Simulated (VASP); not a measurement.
Set up this calculation in VASP 6.6.1, as the native input.

```yaml
Task: single point
Functional: LDA
Potentials_or_basis: VASP PAW LDA potentials, release 64 (Sn_d, As)
Cutoff: 520 eV
k_mesh: 14 × 14 × 14
Occupations: gaussian, width 0.15 eV
Spin: no spin polarisation
Dipole_correction: no
Further_INCAR_settings: ALGO = Fast; EDIFF = 1e-06; NBANDS = 16
```

The structure of SnAs lies in POSCAR:

```
SnAs
1.0
    0.0000000000      2.8344365179      2.8344365179
    2.8344365179      0.0000000000      2.8344365179
    2.8344365179      2.8344365179      0.0000000000
Sn As
1 1
Direct
   -0.0289465178      0.0289465178      0.0289465178
    0.5458644952      0.4541355048      0.4541355048
```


The cell isn't the ideal one: mode 4 frozen in at -0.260 Å and mode 5 at +0.000 Å (largest displacements).

One way to write it, as run:

INCAR

```
  PREC = Accurate
  ENCUT = 520
  EDIFF = 1E-6
  ISMEAR = 0
  SIGMA = 0.15
  LREAL = F
  LASPH = T
  NELM = 100
  ALGO = Fast
  ISIF = 2
  LWAVE = F
  LCHARG = T
  GGA = CA
  LELF = T
  LVHAR = T
  NBANDS = 16
```

KPOINTS

```
regular mesh
0
Gamma
  14 14 14
```

Potentials or basis: VASP PAW LDA potentials, release 64 (Sn_d, As).

Launch:

```bash
$ cat potpaw_LDA.64/Sn_d/POTCAR potpaw_LDA.64/As/POTCAR > POTCAR
$ mpirun -np 1 vasp_std > vasp.out
```

It gave:

```
Pressure               : 5.6 GPa
Largest force          : 2.436 eV/Å
Band gap on the k mesh : none (metal or under the smearing width)
```

Caveat: forces of over 1 eV/Å show positions far from the minimum, so gaps and moduli don't describe the material at rest.

Run time: 2.5 min on 1 thread of Intel(R) Xeon(R) Platinum 8488C (Sapphire Rapids) (shared host), peak memory 0.29 GiB.
